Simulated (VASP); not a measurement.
# ZrBr (P3m1) in VASP: single point with PBEsol

Aim: the single point of ZrBr with PBEsol.

Program: VASP 6.6.1. These are calculated values, not measurements. Logs are shortened: lines on timing, memory, paths and dates and some standing lists are left out, and cuts for length are marked.

## (1) The cell of the first run

Symmetry: P3m1, No. 156, trigonal system. The conventional cell has a = 3.476 Å, b = 3.476 Å, c = 9.153 Å, α = 90.00°, β = 90.00°, γ = 120.00°. Within 3.5 Å of Zr (site symmetry 3m) lie 3 Br at 2.57 Å and 9 Zr at 2.99 to 3.48 Å. Within 3.9 Å of Zr (site symmetry 3m) lie 4 Br at 2.81 to 3.82 Å and 9 Zr at 2.99 to 3.48 Å. Br (site symmetry 3m) has 3 Zr at 2.81 Å and 6 Br at 3.48 Å within 3.7 Å. Br (site symmetry 3m) has 3 Zr at 2.57 Å and 6 Br at 3.48 Å within 3.5 Å.

## (2) Single point, PBEsol (strained and its atoms moved)

INCAR

```
PREC = Accurate
ENCUT = 520
EDIFF = 1E-6
ISMEAR = 0
SIGMA = 0.1
LREAL = F
LASPH = T
NELM = 60
ALGO = Normal
ISIF = 2
LWAVE = F
LCHARG = T
GGA = PS
LELF = T
LVHAR = T
NBANDS = 27
```

KPOINTS

```
regular mesh
0
Gamma
  12 12 4
```

POSCAR

```
ZrBr
1.0
    3.4762879687      0.0000000000      0.0000000000
   -1.7381439844      3.0105536917      0.0000000000
    0.0000000000      0.0000000000      9.1531954820
Zr Br
2 2
Direct
    0.6666666667      0.3333333333      0.6305733212
    0.3333333333      0.6666666667      0.3890078102
    0.6666666667      0.3333333333      0.1739934797
    0.3333333333      0.6666666667      0.8064253890
```

Potentials or basis: VASP PAW PBE potentials, release 64 (Zr_sv, Br).

Run with:

```console
> cat potpaw_PBE.64/Zr_sv/POTCAR potpaw_PBE.64/Br/POTCAR > POTCAR
> mpirun -np 1 vasp_std > vasp.out
```

OUTCAR:

```text
PREC = Accurate
   ENCUT = 520
   EDIFF = 1E-6
   ISMEAR = 0
   LREAL = F
   LASPH = T
   NELM = 60
   ISIF = 2
   GGA = PS

 ion  position               nearest neighbor table
   1  0.667  0.333  0.631-   4 2.57   4 2.57   4 2.57   2 2.99   2 2.99   2 2.99
   2  0.333  0.667  0.389-   3 2.81   3 2.81   3 2.81   1 2.99   1 2.99   1 2.99
   3  0.667  0.333  0.174-   2 2.81   2 2.81   2 2.81
   4  0.333  0.667  0.806-   1 2.57   1 2.57   1 2.57

  LATTYP: Found a hexagonal cell.
 ALAT       =     3.4762879687
 C/A-ratio  =     2.6330371835

  Lattice vectors:

 A1 = (   3.4762879687,   0.0000000000,   0.0000000000)
 A2 = (  -1.7381439844,   3.0105536917,   0.0000000000)
 A3 = (   0.0000000000,   0.0000000000,   9.1531954820)

Analysis of symmetry for initial positions (statically):
=====================================================================
 Subroutine PRICEL returns:
 Original cell was already a primitive cell.

 Routine SETGRP: Setting up the symmetry group for a
 hexagonal supercell.

 Subroutine GETGRP returns: Found  6 space group operations
 (whereof  6 operations were pure point group operations)
 out of a pool of 24 trial point group operations.

The static configuration has the point symmetry C_3v.

Analysis of symmetry for dynamics (positions and initial velocities):
=====================================================================
 Subroutine PRICEL returns:
 Original cell was already a primitive cell.

 Routine SETGRP: Setting up the symmetry group for a
 hexagonal supercell.

 Subroutine GETGRP returns: Found  6 space group operations
 (whereof  6 operations were pure point group operations)
 out of a pool of 24 trial point group operations.

The dynamic configuration has the point symmetry C_3v.

 Subroutine INISYM returns: Found  6 space group operations
 (whereof  6 operations are pure point group operations),
 and found     1 'primitive' translations

----------------------------------------------------------------------------------------

                                     Primitive cell

  volume of cell :      95.7932

  direct lattice vectors                    reciprocal lattice vectors
[... 80 lines left out ...]
   NGXF,Y,Z  is equivalent  to a cutoff of  26.78, 26.78, 25.43 a.u.
 SYSTEM =  unknown system
   PREC   = accura    normal or accurate (medium, high low for compatibility)
   ISTART =      0    job   : 0-new  1-cont  2-samecut
   ICHARG =      2    charge: 1-file 2-atom 10-const
   ISPIN  =      1    spin polarized calculation?
   LNONCOLLINEAR =      F non collinear calculations
   LSORBIT =      F    spin-orbit coupling
   LASPH  =      T    aspherical Exc in radial PAW
   ENCUT  =  520.0 eV  38.22 Ry    6.18 a.u.   6.46  6.46 17.02*2*pi/ulx,y,z
   NELM   =     60;   NELMIN=  2; NELMDL= -5     # of ELM steps
   EDIFF  = 0.1E-05   stopping-criterion for ELM
   LREAL  =      F    real-space projection
[... 7 lines left out ...]
   TEBEG  =    0.0;   TEEND  =   0.0 temperature during run
   PSTRESS=    0.0 pullay stress
   NELECT =      38.0000    total number of electrons
   NUPDOWN=      -1.0000    fix difference up-down
   EMIN   =  10.00;   EMAX   =-10.00  energy-range for DOS
   EFERMI =   0.00;   METHOD = LEGACY
   ISMEAR =     0;   SIGMA  =   0.10  broadening in eV -4-tet -1-fermi 0-gaus
   EFERMI_NEDOS =   21; number of points for ismear=-14 and -15
   IALGO  =     38    algorithm
   IMIX   =      4    mixing-type and parameters
     AMIX     =   0.40;   BMIX     =  1.00
     AMIX_MAG =   1.60;   BMIX_MAG =  1.00
  volume/ion in A,a.u.               =      23.95       161.61
  Fermi-wavevector in a.u.,A,eV,Ry     =   1.202886  2.273125 19.686737  1.446934
  Thomas-Fermi vector in A             =   2.338655
   LORBIT       =      0    0 simple, 1 ext, 2 COOP (PROOUT), +10 PAW based schemes
   GGA     = PS    functional components
   LHFCALC =     F    Hartree Fock is set to
   AEXX    =    0.0000 exact exchange contribution
   IVDW    =     0    specifies the selected vdW correction
   LEPSILON=     F    determine dielectric tensor
   LRPA    =     F    only Hartree local field effects (RPA)
 non-spin polarized calculation
 Gauss-broadening in eV      SIGMA  =   0.10
  energy-cutoff  :      520.00
  volume of cell :       95.79
 maximum number of plane-waves:      2626
 NGX is ok and might be reduce to    28
   NGX = 13   NGY = 13   NGZ = 35

 number of electron      37.9999999 magnetization

 Free energy of the ion-electron system (eV)
  ---------------------------------------------------
  ext. energy  EPLUGINS =         0.00000000
  ---------------------------------------------------
  free energy    TOTEN  =       -25.15590794 eV

  energy without entropy =      -25.14416426  energy(sigma->0) =      -25.15003610

 E-fermi :   6.5901     XC(G=0): -10.2046

 val. band max:        6.5789041325   @ k =   0.1667   0.0833   0.2500
 cond. band min:       6.6077726353   @ k =   0.1667   0.0833   0.0000
 fundamental gap:      0.0288685027
 Fermi energy:         6.5901171081

 k-point     1 :       0.0000    0.0000    0.0000
  band No.  band energies     occupation
      1     -42.4879      2.00000
      2     -42.0071      2.00000
      3     -20.8189      2.00000
      4     -20.3765      2.00000
      5     -20.3765      2.00000
      6     -20.0888      2.00000
[... 709 lines left out ...]
     26       9.8979      0.00000
     27      10.3434      0.00000

 [... further k-points ...]

------------------------ aborting loop because EDIFF is reached ----------------------------------------

  FORCE on cell =-STRESS in cart. coord.  units (eV):
  Direction    XX          YY          ZZ          XY          YZ          ZX
  --------------------------------------------------------------------------------------
  -------------------------------------------------------------------------------------
  Total        0.8194954      0.8194954      8.6639858     -0.0000000      0.0000000     -0.0000000
  in kB       13.7063637     13.7063637    144.9083650     -0.0000000      0.0000000     -0.0000000
  external PRESSURE =      57.4403641 kB  Pullay stress =       0.0000000 kB

 VOLUME and BASIS-vectors are now :
 -----------------------------------------------------------------------------
  energy-cutoff  :      520.00
  volume of cell :       95.79
      direct lattice vectors                 reciprocal lattice vectors
     3.476287969  0.000000000  0.000000000     0.287663165  0.166082406  0.000000000
    -1.738143984  3.010553692  0.000000000     0.000000000  0.332164812  0.000000000
     0.000000000  0.000000000  9.153195482     0.000000000  0.000000000  0.109251463

 POSITION                                       TOTAL-FORCE (eV/Angst)
 -----------------------------------------------------------------------------------
      1.73814      1.00352      5.77176         0.000000     -0.000000     -0.906070
     -0.00000      2.00704      3.56066         0.000000     -0.000000     -2.258075
      1.73814      1.00352      1.59260        -0.000000      0.000000      0.294883
     -0.00000      2.00704      7.38137        -0.000000      0.000000      2.869262
 -----------------------------------------------------------------------------------
    total drift:                                0.000000     -0.000000     -0.000221

  FREE ENERGIE OF THE ION-ELECTRON SYSTEM (eV)
  ---------------------------------------------------
  free  energy   TOTEN  =       -25.1559079376 eV

  energy  without entropy=      -25.1441642556  energy(sigma->0) =      -25.15003610
```

It took 3 min on 1 thread of Intel Xeon Platinum 8259CL at 2.50GHz (Skylake/Cascade Lake), shared host; peak memory 0.32 GiB.

What came out:

```yaml
Free_energy: -25.1559 eV
Pressure: 5.7 GPa
Largest_force: 2.869 eV/Å
Band_gap_on_the_k_mesh: zero (bands 19 and 20 overlap by 0.16 eV)
```

Forces on the atoms (eV/Å):
```
Zr   0.000  0.000 -0.906
Zr   0.000  0.000 -2.258
Br   0.000  0.000  0.295
Br   0.000  0.000  2.869
```

Caveat: the cell differs from its parent crystal (strained and its atoms moved); the cell stands under pressure; the PAW data sets were made with another functional, which shifts forces and pressure a little; this functional lacks dispersion, which binds the layers, so the pressure and a relaxed spacing across them are unreliable.
